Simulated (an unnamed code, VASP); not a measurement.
# Mg2Ge in two plane-wave programs, part 3 of 3

Aim: how closely do two programs agree when they are given the same cell, functional and k mesh? The cell is taken from a series of runs on this material, whose earlier steps may have relaxed, scaled, displaced or heated it; both programs get it as it stands.

VASP 6.6.1 and the unnamed code.

So far: The structure; VASP: zone-centre phonons, PBEsol.

## (3) the unnamed code: zone-centre phonons, PBEsol

Level of this step: the unnamed code beside VASP: Kohn-Sham DFT, plane waves, PBEsol (unnamed code).

The unnamed code runs on its PAW soft_1 files.

The same cell, functional, mesh and smearing now go to the unnamed code, which takes its cutoff from its data sets.

Input file input.yaml:

```yaml
crystal:
  lattice:
    - [0.0, 3.1819484349, 3.1819484349]
    - [3.1819484349, 0.0, 3.1819484349]
    - [3.1819484349, 3.1819484349, 0.0]
  atoms:
    - { symbol: Mg, position: [0.25, 0.25, 0.25] }
    - { symbol: Mg, position: [0.75, 0.75, 0.75] }
    - { symbol: Ge, position: [0.0, 0.0, 0.0] }
kpoints:
  mp_grid: { grid: [12, 12, 12] }
hamiltonian:
  xc: pbesol
  pseudopotentials: { kind: paw, paw: { folder: soft_1 }, xc_functional: pbe }
scf:
  occupations: { method: gaussian, width: 0.01 }
output:
  eigenvalues: true
phonons:
  method: dfpt
  qmesh: [4, 4, 4]
  temperatures: { t_max: 1000, t_step: 50 }
  qpath:
    path:
      - [[0.0, 0.0, 0.0], [0.5, 0.0, 0.5], [0.625, 0.25, 0.625]]
      - [[0.375, 0.375, 0.75], [0.0, 0.0, 0.0], [0.5, 0.5, 0.5], [0.5, 0.25, 0.75], [0.5, 0.0, 0.5]]
    npoints: 10
```

Launch:

```
> dft run input.yaml --threads 4 --pin off --max-ram 10240MiB --backend cpu --events-out ev --progress --plain --runs-dir out
```

Numbers of over 12 decimals in the logs are rounded to 6 here.

Output:

```text
Warning: phonons: the dynamical matrix that this run interpolates holds no multipole term above the dipole-dipole one, and a site of this crystal is no centre of inversion, so its interpolated transverse optical and acoustic branches and sound speeds can stay off near Gamma, and the density of states and the thermodynamics with them. What a run solves at a wave vector of phonons.qpoints, Gamma apart, where the deck admits one, is free of this, and under fd what a larger phonons.supercell samples
Engine: dft, aarch64-unknown-linux-gnu
Pseudopotentials: kind: paw
Pseudopotential: Mg, paw, valence charge 10, recommended cutoff 420 eV (normal), soft_1/Mg.paw
Pseudopotential: Ge, paw, valence charge 14, recommended cutoff 420 eV (normal), soft_1/Ge.paw
Functional definition: PBEsol
  exchange = pbesol_x
  correlation = pbesol_c
Crystal: 3 atoms, lattice volume = 64.433 Å³
Basis set: ecut = 420 eV, 1243 PW (Γ), exchange–correlation on 64×64×64 points (8 copies of the dense FFT grid, shifted against one another)
Bands: 21, of which v1, the nominal top of the filled ones, is band 17 counted from 1 (16 counted from 0)
Symmetry: 48 space group operations
k-points: 72 of 1728
Non-local potential: Mg, projectors of the file, l = 0: 3, l = 1: 2, l = 2: 1
Non-local potential: Ge, projectors of the file, l = 0: 2, l = 1: 2, l = 2: 3, l = 3: 1
PAW form: soft (Blöchl's): semilocal exchange-correlation on the pseudo side does not see the compensation charge
PAW frozen core: Mg, regenerated for the run's functional, and the local potential with it (the file was generated under x = pbe(κ = 0.804, μ = 0.219515), c = pbe(β = 0.066725))
PAW frozen core: Ge, regenerated for the run's functional, and the local potential with it (the file was generated under x = pbe(κ = 0.804, μ = 0.219515), c = pbe(β = 0.066725))
PAW one-centre angular grid: Mg, 110 points (default); XC on 64 Gauss nodes
PAW one-centre angular grid: Ge, 590 points (default); XC on 64 Gauss nodes
Initial density: superposition of atomic densities (chi_scale 0.1, normalization cell, long waves kept (reshape's long-wave potential 0.00 eV rms))
Initial wavefunctions: pseudopotential atomic-orbital guess
Functional: x = pbesol(κ = 0.804, μ = 0.123457), c = pbesol(β = 0.046)
SCF iter   1: F=—  HF=-8078.548833 eV  |F-HF|=—  |Δ(HF+E_count)|=         —  Δρ=3.26e-2  dr2=5.54e-1  ethr=3.10e-3  ⟨swp⟩=6.1  Hψ=6812  notcnv=0
preconditioner: auto → none  [insulator: Δε(μ)=0.249 eV  Ē_g=7.544 eV  σ=0.010 eV  W_gap=1.00  n_scr=14 (ndim 8)  ℏωp=13.1 eV  f_vac=0.000  D(μ)=0.00/eV (n_scr^D=0)  ε∞_Penn≈4.0]
SCF iter   2: F=—  HF=-8078.453693 eV  |F-HF|=—  |Δ(HF+E_count)|=   9.51e-2  Δρ=1.33e-2  dr2=8.56e-2  ethr=1.63e-3  ⟨swp⟩=2.0  Hψ=3023  notcnv=0
SCF iter   3: F=—  HF=-8078.464517 eV  |F-HF|=—  |Δ(HF+E_count)|=   1.08e-2  Δρ=3.08e-3  dr2=5.19e-3  ethr=2.52e-4  ⟨swp⟩=2.0  Hψ=2448  notcnv=0
SCF iter   4: F=—  HF=-8078.463378 eV  |F-HF|=—  |Δ(HF+E_count)|=   1.14e-3  Δρ=1.35e-3  dr2=4.75e-4  ethr=1.53e-5  ⟨swp⟩=2.5  Hψ=2527  notcnv=0
SCF iter   5: F=—  HF=-8078.463704 eV  |F-HF|=—  |Δ(HF+E_count)|=   3.27e-4  Δρ=2.64e-4  dr2=4.33e-5  ethr=1.40e-6  ⟨swp⟩=2.0  Hψ=2445  notcnv=0
SCF iter   6: F=—  HF=-8078.463689 eV  |F-HF|=—  |Δ(HF+E_count)|=   1.51e-5  Δρ=1.21e-5  dr2=3.50e-8  ethr=1.27e-7  ⟨swp⟩=2.0  Hψ=2160  notcnv=0
SCF iter   7: F=—  HF=-8078.463689 eV  |F-HF|=—  |Δ(HF+E_count)|=   5.87e-7  Δρ=2.39e-6  dr2=1.12e-9  ethr=1.03e-10  ⟨swp⟩=2.0  Hψ=2736  notcnv=0
SCF iter   8: F=—  HF=-8078.463689 eV  |F-HF|=—  |Δ(HF+E_count)|=   1.02e-9  Δρ=1.61e-7  dr2=1.08e-11  ethr=3.31e-12  ⟨swp⟩=2.0  Hψ=2096  notcnv=0
SCF iter   9: F=-8078.463689 eV  HF=-8078.463689 eV  |F-HF|=9.09e-13  |Δ(HF+E_count)|=  1.00e-11  Δρ=2.35e-8  dr2=1.22e-13  ethr=1.00e-12  ⟨swp⟩=5.2  Hψ=6137  notcnv=0
the search or the solves at the SCF's close seem to have found levels that the self-consistency loop had missed (the run counts 1). By its estimate they hold under 1e-12 electrons; where the run keeps them, the occupations were computed again with them
SCF 1 converged in 9 iterations: F = -8078.463689 eV  dr2 = 1.22e-13
  greatest PAW one-centre occupation: 1.000 electrons in one spin orbital (limit 2), on the Mg atom at site 1 (counted from 0), in its partial waves of l = 0
Initial density: read from a saved state, or passed on in memory by an earlier SCF of this step, an earlier step, the calling program or the single point that the run made first
iter 1 solved again at ethr=3.87e-8 eV; its pass at ethr=3.10e-3 eV (dr2=1.32e-5 eV) is discarded
SCF iter   1: F=—  HF=-8078.463689 eV  |F-HF|=—  |Δ(HF+E_count)|=         —  Δρ=1.35e-7  dr2=5.07e-12  ethr=3.87e-8  ⟨swp⟩=4.0  Hψ=11366  notcnv=0
[...]
k-points: 280
Initial density: handed on by an earlier stage of this run
Initial wavefunctions: pseudopotential atomic-orbital guess (no wavefunctions were taken with the density)
Eigensolver: Dense (280 Hₖ)
SCF iter   1: F=—  HF=-8078.460500 eV  |F-HF|=—  |Δ(HF+E_count)|=         —  Δρ=6.90e-5  dr2=1.04e-6  ethr=1.00e-1
preconditioner: auto → none  [insulator: Δε(μ)=0.151 eV  Ē_g=5.636 eV  n_scr=14 (ndim 8)  ℏωp=13.1 eV  f_vac=0.023  ε∞_Penn≈6.4]
SCF iter   2: F=—  HF=-8078.460501 eV  |F-HF|=—  |Δ(HF+E_count)|=   1.32e-6  Δρ=4.04e-5  dr2=3.88e-7  ethr=3.07e-9
[...]
E_local      = -5694.014642  (includes V_loc(G=0)·N_el)
  E_nonlocal   = 610.535274
  E_hartree    = 2255.345864
  E_xc         = -124.033770
  E_vxc        = -133.843977  (∫ρ·V_xc dr)
  E_paw        = -2552.256151  (= ΣΔE_a)
  E_vpaw       = -376.906769  (= ΣTr[D̂ρ^β])
  E_aug_tail   = -0.000311  (compensation charges beyond the density's cutoff)
  E_ewald      = -2808.741283
  E_core_change = 1.035662  (= ΣΔE_core)
  E_smearing   = -0.000000  (= −TS)
  E_closure    = -0.000000  (closes the sum)
  Σ components = -8078.463689   (vs F -8078.463689, Δ=0.00e0)
--- Band table (eV; the first three rows and the last of 72) ---
  k-point 0: bands = [... 13 lower, -2.9327, 6.8582, 6.8582, 6.8582, 7.8925, 9.6980, 9.6980, 9.6980]
  k-point 1: bands = [... 13 lower, -2.8739, 6.0739, 6.7823, 6.7823, 8.3838, 9.8366, 9.8366, 9.8598]
  k-point 2: bands = [... 13 lower, -2.7023, 4.9296, 6.6061, 6.6061, 8.4873, 10.1046, 10.1046, 10.6333]
  k-point 71: bands = [... 13 lower, -1.1870, 3.1719, 3.1719, 4.1244, 9.5963, 10.5904, 10.6732, 10.6732]
--- Phonons (Γ-DFPT): 2 representative perturbations + reference (Σ response iterations 6) ---
  ASR residual: 2.457e-5 → 0.000e0 eV/Å²; symmetrization residual: 1.043e-6 eV/Å²
  ASR residual per site (eV/Å²): 2.46e-5 2.46e-5 2.59e-7
  Γ frequencies (cm⁻¹): 0.00 0.00 0.00 215.80 215.80 215.80 255.43 255.43 255.43
  Unit cell's response to a homogeneous field: 3 representative field directions (Σ response iterations 12)
  ε∞ (high-frequency dielectric tensor):
       16.407788    -0.000000     0.000000
       -0.000000    16.407788     0.000000
        0.000000     0.000000    16.407788
  ε⁰ (static dielectric tensor): not given — the deck does not say what the cell's rigid motions are, and on a molecule in a box or a wire the rigid rotations would enter the sum over the modes at Γ. For a crystal or a slab, whose only rigid motions are the translations, set phonons.rigid_motions: translations.
  Born effective charges Z* (e; rows j = field, columns β = displacement):
    site 0:
         1.79862   -0.00000    0.00000
         0.00000    1.79862    0.00000
        -0.00000    0.00000    1.79862
    site 1:
         1.79862    0.00000    0.00000
        -0.00000    1.79862   -0.00000
        -0.00000    0.00000    1.79862
    site 2:
        -3.59725    0.00000   -0.00000
         0.00000   -3.59725    0.00000
         0.00000   -0.00000   -3.59725
  Z* charge neutrality: 2.860e-3 e pre-enforcement
  solved inside a basis spanned on the 12×12×12 k-mesh, on 14×14×14 k-points transformed towards the longest dipole: ε∞ is read to err by 5.2e-2, Z* by 1.6e-2 e; Z* is corrected for what the basis lacks
  optical modes at Γ without the LO–TO term, one row a degenerate level:
      ω (cm⁻¹)  modes    IR ((D/Å)²/amu)
        215.80      3            30.7559
        255.43      3             0.0000
  optical modes at Γ + LO–TO along q̂ = [1.0000, 0.0000, 0.0000]:
      ω (cm⁻¹)  modes    IR ((D/Å)²/amu)
        215.80      2            20.5039
        255.43      3             0.0000
        259.33      1            10.2520
  optical modes at Γ + LO–TO along q̂ = [0.0000, 1.0000, 0.0000]:
      ω (cm⁻¹)  modes    IR ((D/Å)²/amu)
        215.80      2            20.5039
        255.43      3             0.0000
        259.33      1            10.2520
  optical modes at Γ + LO–TO along q̂ = [0.0000, 0.0000, 1.0000]:
      ω (cm⁻¹)  modes    IR ((D/Å)²/amu)
        215.80      2            20.5039
        255.43      3             0.0000
        259.33      1            10.2520
--- Phonons (arbitrary-q DFPT): 8 irreducible q on the 4×4×4 mesh ---
  q = [0.0000, 0.0000, 0.0000] (star 1, of the zone-centre solve; hermiticity 4.18e-7, symmetrization 3.41e-12): -0.00 0.00 0.00 215.80 215.80 215.80 255.43 255.43 255.43
  q = [0.0000, 0.0000, 0.2500] (star 8, 2 solved perturbations on 936 of 1728 k-point pairs; hermiticity 2.79e-7, symmetrization 1.99e-12): 67.00 67.00 124.24 211.42 217.36 217.36 241.52 241.52 287.15
  q = [0.0000, 0.0000, -0.5000] (star 4, 2 solved perturbations on 476 of 1728 k-point pairs; hermiticity 1.81e-6, symmetrization 9.04e-7): 85.60 85.60 156.33 219.52 219.56 219.56 233.23 233.23 280.75
  q = [0.0000, 0.2500, 0.2500] (star 6, 4 solved perturbations in 1608 linear systems a pass and spin channel, the states on 510 of 1728 k-point pairs; hermiticity 7.74e-7, symmetrization 9.31e-13): 77.94 77.94 131.01 192.07 192.07 209.35 254.75 254.75 289.50
  q = [0.0000, 0.2500, -0.5000] (star 24, 4 solved perturbations in 5328 linear systems a pass and spin channel, the states on 1728 of 1728 k-point pairs; hermiticity 3.49e-7, symmetrization 6.59e-13): 102.72 118.66 150.41 172.62 181.09 193.46 252.10 253.06 292.32
  q = [0.0000, 0.2500, -0.2500] (star 12, 4 solved perturbations in 2892 linear systems a pass and spin channel, the states on 936 of 1728 k-point pairs; hermiticity 3.33e-7, symmetrization 8.29e-13): 100.63 103.89 148.65 178.23 201.83 222.98 226.76 239.95 288.28
  q = [0.0000, -0.5000, -0.5000] (star 3, 4 solved perturbations in 886 linear systems a pass and spin channel, the states on 280 of 1728 k-point pairs; hermiticity 2.09e-7, symmetrization 1.04e-9): 116.81 116.81 149.73 154.84 154.84 160.78 261.69 261.69 331.10
  q = [0.2500, -0.5000, -0.2500] (star 6, 4 solved perturbations in 1544 linear systems a pass and spin channel, the states on 510 of 1728 k-point pairs; hermiticity 7.42e-7, symmetrization 5.68e-13): 135.59 135.59 138.37 146.08 158.58 223.97 223.97 270.62 283.50
  sum rule: each row above includes the acoustic sum rule's correction from the zone centre's row sums; it moved no ω² by more than (0.52 cm⁻¹)²
  mesh force constants: q→R imaginary residual 3.75e-18; ASR residual 2.457e-5 → 0.000e0 eV/Å²; symmetrization residual 1.776e-15 eV/Å²
  interpolated dispersion: 63 rows × 9 modes
  density of states and harmonic sums: on the 20×20×20 q-mesh, interpolated from the force constants of a 4×4×4 supercell (with the dipole–dipole term)
  largest difference from the sums on the solved wave vectors: F 1.17e-2 eV, S 1.57e-5 and C_V 4.00e-6 eV/K
  zero-point energy: 0.105686 eV/cell   skipped modes (ω ≤ 0): 3   left out of the sums: 4.17e-5 of the cell's modes: C_V's classical limit lies that fraction below 3 k_B per atom; for a crystal, a wire or a layer, F and S can be off by more, and a phonons.interpolated_qmesh denser along its periods is the remedy for the sampling
[key lines of the parts left out:]
SCF converged after 9 iterations
Free energy (F): -8078.463689 eV
Fermi energy:    6.899448 eV
```

The job ended after 8.6 min (4 threads of Arm Neoverse V2, shared host; peak memory 4.8 GiB).

Reading the cycles: dr2 is the Hartree energy of the density residual (eV), the measure of convergence; HF is the Harris–Foulkes estimate of the energy, which meets the free energy F at convergence.

## (4) Differences

Known differences besides the potentials themselves: VASP's run holds the zone centre alone; the data sets hold 34 valence electrons in the unnamed code (on its PAW soft_1 files) and 18 in VASP; the cutoff is 420 eV in the unnamed code and 600 eV in VASP; the unnamed code makes its cores anew for this functional, VASP keeps those of its PBE data sets. Total energies have different zeros and are not compared.

Both answers:

```csv
quantity,unnamed code,VASP,difference
ε∞ xx,16.41,16.78,-2.22 %
ε∞ yy,16.41,16.78,-2.22 %
ε∞ zz,16.41,16.78,-2.22 %
Born charge of Mg1 (mean of the diagonal) (e),1.80,1.80,0.00
Born charge of Ge3 (mean of the diagonal) (e),-3.60,-3.60,0.00
optical mode 1 to 3 (cm⁻¹),215.8,216.6,-0.36 %
optical mode 4 to 6 (cm⁻¹),255.4,255.7,-0.09 %
```

Modes are paired by rising frequency, not by their patterns, so a pair may set unlike modes beside each other; they are those without the splitting of longitudinal modes.

## (5) Outcome

```yaml
r_m_s_difference_of_the_optical_zone_centre_modes_each_program_s_sorted_by_frequency_zone_centre_phonons_pbesol: 0.57 cm⁻¹
difference_in_eps_infinity_xx_zone_centre_phonons_pbesol: -2.2 %
```

The r.m.s. difference of the optical zone-centre modes, each program's sorted by frequency is 0.57 cm⁻¹ (zone-centre phonons, PBEsol). The data sets hold unlike numbers of valence electrons (34 in the unnamed code and 18 in VASP), so part of the differences may come from the potentials. Among the rows given in per cent, the largest difference of the zone-centre phonons, PBEsol pair is in ε∞ xx, -2.2 %. Such differences can come from data sets, numerical settings and the points named under the comparisons, not from the functional's error against experiment.

[Lines on the potential files, build, host, timing and source positions are cut from VASP's logs without a mark.]

[Logs are printed without paths, hosts, clocks, repeated set-up lines and the standing remarks that a program may print on its own settings, such as how far it seeks lower states.]

[Hosts, paths, dates, database ids (printed as entryN), source tags and the programs' standing remarks are cut or masked in the printed files.]

[VASP runs that did not converge can be left out without a line of their own.]
